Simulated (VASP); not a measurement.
# YbAl3 (Pm-3m) in VASP: notebook

YbAl3 is run at these levels: LDA, r2SCAN; tasks: single point, relaxation of cell and atoms.

All numbers are computed with VASP 6.6.1; they aren't measurements. Logs are shortened: lines on timing, memory, paths and dates and some standing lists are left out, and cuts for length are marked.

**1. The cell of the first run**

It takes space group Pm-3m (No. 221, cubic). The conventional cell has a = 4.132 Å, b = 4.132 Å, c = 4.132 Å, α = 90.00°, β = 90.00°, γ = 90.00°. Yb (site symmetry m-3m) has 12 Al at 2.92 Å within 3.8 Å. Al (site symmetry 4/mmm) has 4 Yb at 2.92 Å and 8 Al at 2.92 Å within 3.8 Å.

**2. Single point, LDA**

The input, INCAR:

```
SYSTEM = YbAl3
  PREC = Accurate
  ENCUT = 520
  EDIFF = 1E-6
  ISMEAR = 1
  SIGMA = 0.2
  LREAL = .False.
  LASPH = .True.
  NELM = 80
  ALGO = Normal
  ISIF = 2
  LWAVE = .False.
  LCHARG = .True.
  GGA = CA
  LELF = .True.
  LVHAR = .True.
  NBANDS = 24
```

The input, KPOINTS:

```
regular mesh
0
Gamma
  6 6 6
  0 0 0
```

The input, POSCAR:

```
YbAl3
1.0
    4.1324818127      0.0000000000      0.0000000000
    0.0000000000      4.1324818127      0.0000000000
    0.0000000000      0.0000000000      4.1324818127
Yb Al
1 3
Direct
    0.0000000000      0.0000000000      0.0000000000
    0.0000000000      0.5000000000      0.5000000000
    0.5000000000      0.5000000000      0.0000000000
    0.5000000000      0.0000000000      0.5000000000
```

Potentials or basis: VASP PAW PBE potentials, release 64 (Yb, Al).

On the command line:

```sh
cat potpaw_PBE.64/Yb/POTCAR potpaw_PBE.64/Al/POTCAR > POTCAR
mpirun -np 1 vasp_std > vasp.out
```

OUTCAR:

```text
SYSTEM = YbAl3
   PREC = Accurate
   ENCUT = 520
   EDIFF = 1E-6
   ISMEAR = 1
   LREAL = .False.
   LASPH = .True.
   NELM = 80
   ISIF = 2
   GGA = CA

 ion  position               nearest neighbor table
   1  0.000  0.000  0.000-   2 2.92   3 2.92   4 2.92   2 2.92   4 2.92   2 2.92   3 2.92   2 2.92
                             3 2.92   4 2.92   4 2.92   3 2.92
   2  0.000  0.500  0.500-   1 2.92   3 2.92   4 2.92   1 2.92   3 2.92   1 2.92   4 2.92   1 2.92
                             3 2.92   4 2.92   3 2.92   4 2.92
   3  0.500  0.500  0.000-   1 2.92   2 2.92   4 2.92   2 2.92   4 2.92   1 2.92   4 2.92   4 2.92
                             1 2.92   2 2.92   2 2.92   1 2.92
   4  0.500  0.000  0.500-   1 2.92   2 2.92   3 2.92   1 2.92   3 2.92   2 2.92   3 2.92   3 2.92
                             1 2.92   2 2.92   1 2.92   2 2.92

  LATTYP: Found a simple cubic cell.
 ALAT       =     4.1324818127

  Lattice vectors:

 A1 = (   4.1324818127,   0.0000000000,   0.0000000000)
 A2 = (   0.0000000000,   4.1324818127,   0.0000000000)
 A3 = (   0.0000000000,   0.0000000000,   4.1324818127)

Analysis of symmetry for initial positions (statically):
=====================================================================
 Subroutine PRICEL returns:
 Original cell was already a primitive cell.

 Routine SETGRP: Setting up the symmetry group for a
 simple cubic supercell.

 Subroutine GETGRP returns: Found 48 space group operations
 (whereof 48 operations were pure point group operations)
 out of a pool of 48 trial point group operations.

The static configuration has the point symmetry O_h .

Analysis of symmetry for dynamics (positions and initial velocities):
=====================================================================
 Subroutine PRICEL returns:
 Original cell was already a primitive cell.

 Routine SETGRP: Setting up the symmetry group for a
 simple cubic supercell.

 Subroutine GETGRP returns: Found 48 space group operations
 (whereof 48 operations were pure point group operations)
 out of a pool of 48 trial point group operations.

The dynamic configuration has the point symmetry O_h .

 Subroutine INISYM returns: Found 48 space group operations
 (whereof 48 operations are pure point group operations),
 and found     1 'primitive' translations

----------------------------------------------------------------------------------------

                                     Primitive cell

  volume of cell :      70.5721

  direct lattice vectors                    reciprocal lattice vectors
     4.132481813  0.000000000  0.000000000     0.241985336  0.000000000  0.000000000
     0.000000000  4.132481813  0.000000000     0.000000000  0.241985336  0.000000000
     0.000000000  0.000000000  4.132481813     0.000000000  0.000000000  0.241985336

  length of vectors
     4.132481813  4.132481813  4.132481813     0.241985336  0.241985336  0.241985336

  position of ions in fractional coordinates (direct lattice)
     0.000000000  0.000000000  0.000000000
     0.000000000  0.500000000  0.500000000
     0.500000000  0.500000000  0.000000000
     0.500000000  0.000000000  0.500000000

  ion indices of the primitive-cell ions
   primitive index   ion index
                 1           1
                 2           2
                 3           3
                 4           4

----------------------------------------------------------------------------------------

 KPOINTS: regular mesh

Automatic generation of k-mesh.
 Grid dimensions read from file:
 generate k-points for:    6    6    6

 Generating k-lattice:

  Cartesian coordinates                     Fractional coordinates (reciprocal lattice)
     0.040330889  0.000000000  0.000000000     0.166666667  0.000000000  0.000000000
     0.000000000  0.040330889  0.000000000     0.000000000  0.166666667  0.000000000
     0.000000000  0.000000000  0.040330889     0.000000000  0.000000000  0.166666667

  Length of vectors
     0.040330889  0.040330889  0.040330889

  Shift w.r.t. Gamma in fractional coordinates (k-lattice)
     0.000000000  0.000000000  0.000000000

 Subroutine IBZKPT returns following result:
 ===========================================

 Found     20 irreducible k-points:

 Following reciprocal coordinates:
            Coordinates               Weight
  0.000000  0.000000  0.000000      1.000000
  0.166667  0.000000  0.000000      6.000000
  0.333333  0.000000  0.000000      6.000000
  0.500000  0.000000  0.000000      3.000000
  0.166667  0.166667  0.000000     12.000000
  0.333333  0.166667  0.000000     24.000000
[... 12 lines left out ...]
  0.500000  0.500000  0.333333      6.000000
  0.500000  0.500000  0.500000      1.000000
   k-points           NKPTS =     20   k-points in BZ     NKDIM =     20   number of bands    NBANDS=     24
   number of dos      NEDOS =    301   number of ions     NIONS =      4
   total plane-waves  NPLWV =  32768
[... 27 lines left out ...]
   NUPDOWN=      -1.0000    fix difference up-down
   EMIN   =  10.00;   EMAX   =-10.00  energy-range for DOS
   EFERMI =   0.00;   METHOD = LEGACY
   ISMEAR =     1;   SIGMA  =   0.20  broadening in eV -4-tet -1-fermi 0-gaus
   EFERMI_NEDOS =   21; number of points for ismear=-14 and -15
   IALGO  =     38    algorithm
   IMIX   =      4    mixing-type and parameters
     AMIX     =   0.40;   BMIX     =  1.00
     AMIX_MAG =   1.60;   BMIX_MAG =  1.00
  volume/ion in A,a.u.               =      17.64       119.06
  Fermi-wavevector in a.u.,A,eV,Ry     =   1.270677  2.401231 21.968242  1.614620
  Thomas-Fermi vector in A             =   2.403651
   LORBIT       =      0    0 simple, 1 ext, 2 COOP (PROOUT), +10 PAW based schemes
   GGA     = CA    functional components
   LHFCALC =     F    Hartree Fock is set to
   AEXX    =    0.0000 exact exchange contribution
   IVDW    =     0    specifies the selected vdW correction
   LEPSILON=     F    determine dielectric tensor
   LRPA    =     F    only Hartree local field effects (RPA)
 non-spin polarized calculation
 Methfessel and Paxton  Order N= 1 SIGMA  =   0.20
  energy-cutoff  :      520.00
  volume of cell :       70.57
 maximum number of plane-waves:      1935
 NGX is ok and might be reduce to    32
   NGX = 15   NGY = 15   NGZ = 15

 number of electron      32.9999975 magnetization

 Free energy of the ion-electron system (eV)
  ---------------------------------------------------
  ext. energy  EPLUGINS =         0.00000000
  ---------------------------------------------------
  free energy    TOTEN  =       -18.36819144 eV

  energy without entropy =      -18.47051894  energy(sigma->0) =      -18.40230060

 E-fermi :   5.8707     XC(G=0): -10.9836

 val. band max:        5.8634826514   @ k =   0.0000   0.0000   0.0000
 cond. band min:       5.9151443817   @ k =   0.3333   0.3333   0.3333
 fundamental gap:      0.0516617304
 Fermi energy:         5.8707139432

 k-point     1 :       0.0000    0.0000    0.0000
  band No.  band energies     occupation
      1     -44.6903      2.00000
      2     -17.2162      2.00000
      3     -17.2162      2.00000
      4     -17.2162      2.00000
      5      -3.5963      2.00000
      6       3.5562      2.00000
[... 16 lines left out ...]
     23      11.3919      0.00000
     24      11.3919      0.00000

 k-point     2 :       0.1667    0.0000    0.0000
  band No.  band energies     occupation
      1     -44.6899      2.00000
      2     -17.2411      2.00000
      3     -17.2141      2.00000
      4     -17.2141      2.00000
      5      -3.3137      2.00000
      6       2.2895      2.00000
[... 16 lines left out ...]
     23      12.4278      0.00000
     24      12.4278      0.00000

 k-point     3 :       0.3333    0.0000    0.0000
  band No.  band energies     occupation
      1     -44.6891      2.00000
      2     -17.2904      2.00000
      3     -17.2100      2.00000
      4     -17.2100      2.00000
      5      -2.5020      2.00000
      6       0.4565      2.00000
[... 16 lines left out ...]
     23      11.8645      0.00000
     24      12.3348      0.00000
[... 406 lines left out ...]
 k-point    19 :       0.5000    0.5000    0.3333
  band No.  band energies     occupation
      1     -44.6864      2.00000
      2     -17.2883      2.00000
      3     -17.2883      2.00000
      4     -17.2637      2.00000
      5       0.4628      2.00000
      6       1.2985      2.00000
[... 16 lines left out ...]
     23      12.8086      0.00000
     24      12.8086      0.00000

 k-point    20 :       0.5000    0.5000    0.5000
  band No.  band energies     occupation
      1     -44.6860      2.00000
      2     -17.2846      2.00000
      3     -17.2846      2.00000
      4     -17.2846      2.00000
      5       1.3679      2.00000
      6       1.3679      2.00000
[... 16 lines left out ...]
     23      13.3490      0.00000
     24      13.3490      0.00000

------------------------ aborting loop because EDIFF is reached ----------------------------------------

  FORCE on cell =-STRESS in cart. coord.  units (eV):
  Direction    XX          YY          ZZ          XY          YZ          ZX
  --------------------------------------------------------------------------------------
  -------------------------------------------------------------------------------------
  Total        0.1946032      0.1946032      0.1946032      0.0000000     -0.0000000      0.0000000
  in kB        4.4180193      4.4180193      4.4180193      0.0000000     -0.0000000      0.0000000
  external PRESSURE =       4.4180193 kB  Pullay stress =       0.0000000 kB

 VOLUME and BASIS-vectors are now :
 -----------------------------------------------------------------------------
  energy-cutoff  :      520.00
  volume of cell :       70.57
      direct lattice vectors                 reciprocal lattice vectors
     4.132481813  0.000000000  0.000000000     0.241985336  0.000000000  0.000000000
     0.000000000  4.132481813  0.000000000     0.000000000  0.241985336  0.000000000
     0.000000000  0.000000000  4.132481813     0.000000000  0.000000000  0.241985336

 POSITION                                       TOTAL-FORCE (eV/Angst)
 -----------------------------------------------------------------------------------
      0.00000      0.00000      0.00000         0.000000      0.000000      0.000000
      0.00000      2.06624      2.06624         0.000000      0.000000      0.000000
      2.06624      2.06624      0.00000         0.000000      0.000000      0.000000
      2.06624      0.00000      2.06624         0.000000      0.000000      0.000000
 -----------------------------------------------------------------------------------
    total drift:                                0.000000      0.000000      0.000000

  FREE ENERGIE OF THE ION-ELECTRON SYSTEM (eV)
  ---------------------------------------------------
  free  energy   TOTEN  =       -18.3681914371 eV

  energy  without entropy=      -18.4705189360  energy(sigma->0) =      -18.40230060
```

It took 82 s on 1 thread of Intel Xeon Platinum 8259CL at 2.50GHz (Skylake/Cascade Lake), shared host; peak memory 0.18 GiB.

What came out:

```yaml
Free_energy: -18.3682 eV
Pressure: 0.4 GPa
Band_gap_on_the_k_mesh: zero (an odd number of electrons rules out a gap without spin polarisation)
```

Caveat: the PAW data sets were made with another functional, which shifts forces and pressure a little; spin-orbit coupling is left out, which moves the levels of the heavy elements. Spin polarisation is off, so any magnetic state and its effect on volume and gap are missing.

**3. Single point, r2SCAN**

This run uses another cell than the first one, of 18.46 Å³/atom.

The input, POSCAR:

```
YbAl3
1.0
    4.1950531535      0.0000000000      0.0000000000
    0.0000000000      4.1950531535      0.0000000000
    0.0000000000      0.0000000000      4.1950531535
Yb Al
1 3
Direct
    0.0000000000      0.0000000000      0.0000000000
    0.0000000000      0.5000000000      0.5000000000
    0.5000000000      0.5000000000      0.0000000000
    0.5000000000      0.0000000000      0.5000000000
```

The input, INCAR.step1:

```
PREC = Accurate
ENCUT = 520
ISMEAR = 1
SIGMA = 0.2
LREAL = False
LASPH = True
NELM = 80
NBANDS = 24
GGA = PE
ALGO = Normal
EDIFF = 1E-4
LWAVE = True
LCHARG = False
```

The input, INCAR.step2:

```
PREC = Accurate
ENCUT = 520
EDIFF = 1E-6
ISMEAR = 1
SIGMA = 0.2
LREAL = False
LASPH = True
NELM = 80
ALGO = Normal
ISIF = 2
LWAVE = False
LCHARG = False
METAGGA = R2SCAN
LMIXTAU = True
NBANDS = 24
ISTART = 1
```

The input, KPOINTS:

```
regular mesh
0
Gamma
  6 6 6
```

Potentials or basis: VASP PAW PBE potentials, release 64 (Yb, Al).

On the command line:

```sh
cat potpaw_PBE.64/Yb/POTCAR potpaw_PBE.64/Al/POTCAR > POTCAR
cp INCAR.step1 INCAR
mpirun -np 1 vasp_std > vasp.out
cp INCAR.step2 INCAR
mpirun -np 1 vasp_std > vasp.out
```

Run time: 3.3 min. Hardware: 1 thread of Intel Xeon Platinum 8259CL at 2.50GHz (Skylake/Cascade Lake), shared host; peak memory 0.21 GiB.

Results (log left out):

- Free energy: -57.2851 eV
- Pressure: -0.2 GPa
- Band gap on the k mesh: zero (an odd number of electrons rules out a gap without spin polarisation)

Levels at points of the mesh, in eV from the Fermi level:
| k point | band 12 | band 13 | band 14 | band 15 | band 16 | band 17 | band 18 | band 19 | band 20 | band 21 |
| --- | --- | --- | --- | --- | --- | --- | --- | --- | --- | --- |
| (0.00, 0.00, 0.00) | -0.34 | -0.34 | -0.22 | -0.03 | -0.03 | -0.03 | 1.96 | 3.03 | 3.03 | 3.03 |
| (0.50, 0.00, 0.00) | -0.37 | -0.32 | -0.24 | -0.23 | -0.23 | 1.37 | 1.88 | 1.88 | 2.20 | 3.81 |
| (0.50, 0.50, 0.00) | -0.26 | -0.25 | -0.25 | -0.21 | 0.12 | 0.12 | 1.67 | 2.32 | 4.01 | 4.01 |
| (0.50, 0.50, 0.50) | -0.27 | -0.27 | -0.27 | -0.21 | -0.21 | -0.21 | -0.15 | 1.67 | 5.86 | 5.86 |

Caveat: the PAW data sets were made with another functional, which shifts forces and pressure a little; spin-orbit coupling is left out, which moves the levels of the heavy elements.

**4. Relaxation of cell and atoms, r2SCAN**

This run uses another cell than the first one, of 18.25 Å³/atom.

The input, POSCAR:

```
YbAl3
1.0
    4.1794522248      0.0000000000      0.0000000000
    0.0000000000      4.1794522248      0.0000000000
    0.0000000000      0.0000000000      4.1794522248
Yb Al
1 3
Direct
    0.0000000000      0.0000000000      0.0000000000
    0.0000000000      0.5000000000      0.5000000000
    0.5000000000      0.5000000000      0.0000000000
    0.5000000000      0.0000000000      0.5000000000
```

The input, INCAR.step1:

```
SYSTEM = YbAl3
PREC     = Accurate       ! precision mode
ENCUT    = 600            ! plane-wave cutoff, eV
ISMEAR   = 1              ! smearing method
SIGMA    = 0.2            ! smearing width, eV
LREAL    = .FALSE.        ! projectors in reciprocal space
LASPH    = .TRUE.         ! aspherical terms in the spheres
NELM     = 60             ! most SCF steps
GGA      = PE             ! functional
ALGO     = Normal         ! electronic algorithm
EDIFF    = 1E-4           ! SCF threshold, eV
LWAVE    = .TRUE.         ! write WAVECAR
LCHARG   = .FALSE.        ! write CHGCAR
```

The input, INCAR.step2:

```
SYSTEM = YbAl3
PREC     = Accurate       ! precision mode
ENCUT    = 600            ! plane-wave cutoff, eV
EDIFF    = 1E-7           ! SCF threshold, eV
ISMEAR   = 1              ! smearing method
SIGMA    = 0.2            ! smearing width, eV
LREAL    = .FALSE.        ! projectors in reciprocal space
LASPH    = .TRUE.         ! aspherical terms in the spheres
NELM     = 60             ! most SCF steps
ALGO     = Normal         ! electronic algorithm
ISIF     = 3              ! what is computed and relaxed
LWAVE    = .FALSE.        ! write WAVECAR
LCHARG   = .FALSE.        ! write CHGCAR
METAGGA  = R2SCAN         ! meta-GGA
LMIXTAU  = .TRUE.       
IBRION   = 2              ! ionic algorithm
NSW      = 80             ! ionic steps
EDIFFG   = -0.001         ! ionic threshold
ISTART   = 1
```

The input, KPOINTS:

```
Automatic mesh
0
G
  6 6 6
  0 0 0
```

On the command line:

```sh
cat potpaw_PBE.64/Yb/POTCAR potpaw_PBE.64/Al/POTCAR > POTCAR
cp INCAR.step1 INCAR
mpirun -np 1 vasp_std > vasp.out
cp INCAR.step2 INCAR
mpirun -np 1 vasp_std > vasp.out
```

Run time: 46 min. Hardware: 1 thread of Intel Xeon Platinum 8259CL at 2.50GHz (Skylake/Cascade Lake), shared host; peak memory 0.26 GiB.

It converged, with:

* Free energy: -57.2857 eV
* Relaxed volume: 18.45 Å³/atom
* Relaxed cell: a = 4.194 Å, b = 4.194 Å, c = 4.194 Å, α = 90.00°, β = 90.00°, γ = 90.00°
* Space group after relaxing (to 0.1 Å): Pm-3m (No. 221)
* Energy gained by relaxing: 0.4 meV/atom
* Ionic steps: 24
* Pressure after relaxing: 0.0 GPa
* Band gap on the k mesh: zero (an odd number of electrons rules out a gap without spin polarisation)

Step by step:
```tsv
step	energy change (eV)	largest force (eV/Å)	pressure (GPa)	volume (Å³)
1	0.0000	0.0000	0.58	73.01
2	-0.0015	0.0000	0.05	73.71
3	-0.0015	0.0000	0.41	73.76
4	-0.0014	0.0000	-0.17	73.87
5	-0.0014	0.0000	0.22	73.84
6	-0.0013	0.0000	-0.23	73.95
7	-0.0014	0.0000	0.02	73.89
8	-0.0013	0.0000	-0.23	73.90
9	-0.0014	0.0000	-0.17	73.89
10	-0.0014	0.0000	0.14	73.84
11	-0.0014	0.0000	-0.12	73.85
12	-0.0014	0.0000	-0.15	73.84
13	-0.0014	0.0000	-0.03	73.84
14	-0.0014	0.0000	-0.05	73.84
15	-0.0014	0.0000	-0.13	73.84
16	-0.0014	0.0000	-0.16	73.83
17	-0.0014	0.0000	-0.13	73.82
18	-0.0015	0.0000	0.01	73.79
19	-0.0015	0.0000	-0.11	73.79
20	-0.0015	0.0000	-0.02	73.79
21	-0.0015	0.0000	-0.10	73.79
22	-0.0015	0.0000	-0.09	73.79
23	-0.0015	0.0000	-0.05	73.79
24	-0.0015	0.0000	0.01	73.79
```

Final structure:
```xyz
4
Lattice="4.1943 0.0000 0.0000 0.0000 4.1943 0.0000 0.0000 0.0000 4.1943" Properties=species:S:1:pos:R:3 pbc="T T T"
Yb    0.0000    0.0000    4.1943
Al    4.1943    2.0972    2.0972
Al    2.0972    2.0972    0.0000
Al    2.0972    0.0000    2.0972
```

Levels at points of the mesh, in eV from the Fermi level:
```tsv
k point	band 12	band 13	band 14	band 15	band 16	band 17	band 18	band 19	band 20
(0.00, 0.00, 0.00)	-0.34	-0.34	-0.22	-0.03	-0.03	-0.03	1.96	3.03	3.03
(0.50, 0.00, 0.00)	-0.37	-0.32	-0.24	-0.23	-0.23	1.38	1.88	1.88	2.20
(0.50, 0.50, 0.00)	-0.26	-0.25	-0.25	-0.21	0.12	0.12	1.67	2.32	4.01
(0.50, 0.50, 0.50)	-0.27	-0.27	-0.27	-0.21	-0.21	-0.21	-0.15	1.67	5.86
```

Caveat: the PAW data sets were made with another functional, which shifts forces and pressure a little; spin-orbit coupling is left out, which moves the levels of the heavy elements. Spin polarisation is off, so any magnetic state and its effect on volume and gap are missing.

**5. Overview**

```tsv
task	level	cell	cutoff (eV)	gap on the mesh (eV)	pressure (GPa)
single point	LDA	a = 4.132 Å, 4 atoms	520	none	0.4
single point	r2SCAN	a = 4.195 Å, 4 atoms	520	none	-0.2
relaxation of cell and atoms	r2SCAN	relaxed from a = 4.179 Å, 4 atoms	600	none	0.0
```

Alike in all rows: potentials or basis VASP PAW PBE potentials, release 64 (Yb, Al); no spin polarisation; k mesh 6 × 6 × 6; smearing methfessel-paxton 0.2 eV.

Caveats: the PAW data sets were made with another functional, which shifts forces and pressure a little; spin-orbit coupling is left out, which moves the levels of the heavy elements.

Total energies depend on the potentials used, so only differences within one code and one set of settings carry meaning.
